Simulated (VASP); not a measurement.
Here is a VASP 6.6.1 calculation.

The input INCAR:

```
SYSTEM = SrAl2H2
PREC = Accurate
ENCUT = 520
EDIFF = 1E-7
ISMEAR = -1
SIGMA = 0.15
LREAL = .FALSE.
LASPH = .TRUE.
NELM = 80
ALGO = Normal
ISIF = 2
LWAVE = .FALSE.
LCHARG = .TRUE.
GGA = PS
LELF = .TRUE.
LVHAR = .TRUE.
NBANDS = 17
```

The input KPOINTS:

```
regular mesh
0
G
  5 5 4
  0 0 0
```

Contents of POSCAR:

```
SrAl2H2
1.0
    4.3981058123      0.0000000000      0.0000000000
   -2.1990529061      3.8088713620      0.0000000000
    0.0000000000      0.0000000000      3.9542545999
Sr Al H
1 2 2
Direct
    0.0000000000      0.0000000000      0.0000000000
    0.3333333333      0.6666666667      0.4818846356
    0.6666666667      0.3333333333      0.5181153644
    0.3333333333      0.6666666667      0.0310191020
    0.6666666667      0.3333333333      0.9689808980
```

Potentials or basis: VASP PAW PBE potentials, release 64 (Sr_sv, Al, H).

Run with:

```console
$ cat potpaw_PBE.64/Sr_sv/POTCAR potpaw_PBE.64/Al/POTCAR potpaw_PBE.64/H/POTCAR > POTCAR
$ mpirun -np 1 vasp_std > vasp.out
```

Question: Estimate the band gap on the k mesh.

Answer: Zero (bands 9 and 10 overlap by 0.27 eV).

Question: What does it give for the pressure?

Answer: 10.3 GPa.

Caveat: the k points lie up to 0.40 Å⁻¹ apart; the PAW data sets were made with another functional, which shifts forces and pressure a little.

The PBEsol single point behind this (5 atoms in its input) took 12 s (wall time) on one MPI rank of Intel Xeon 6975P-C (Granite Rapids). The host was shared with other jobs.
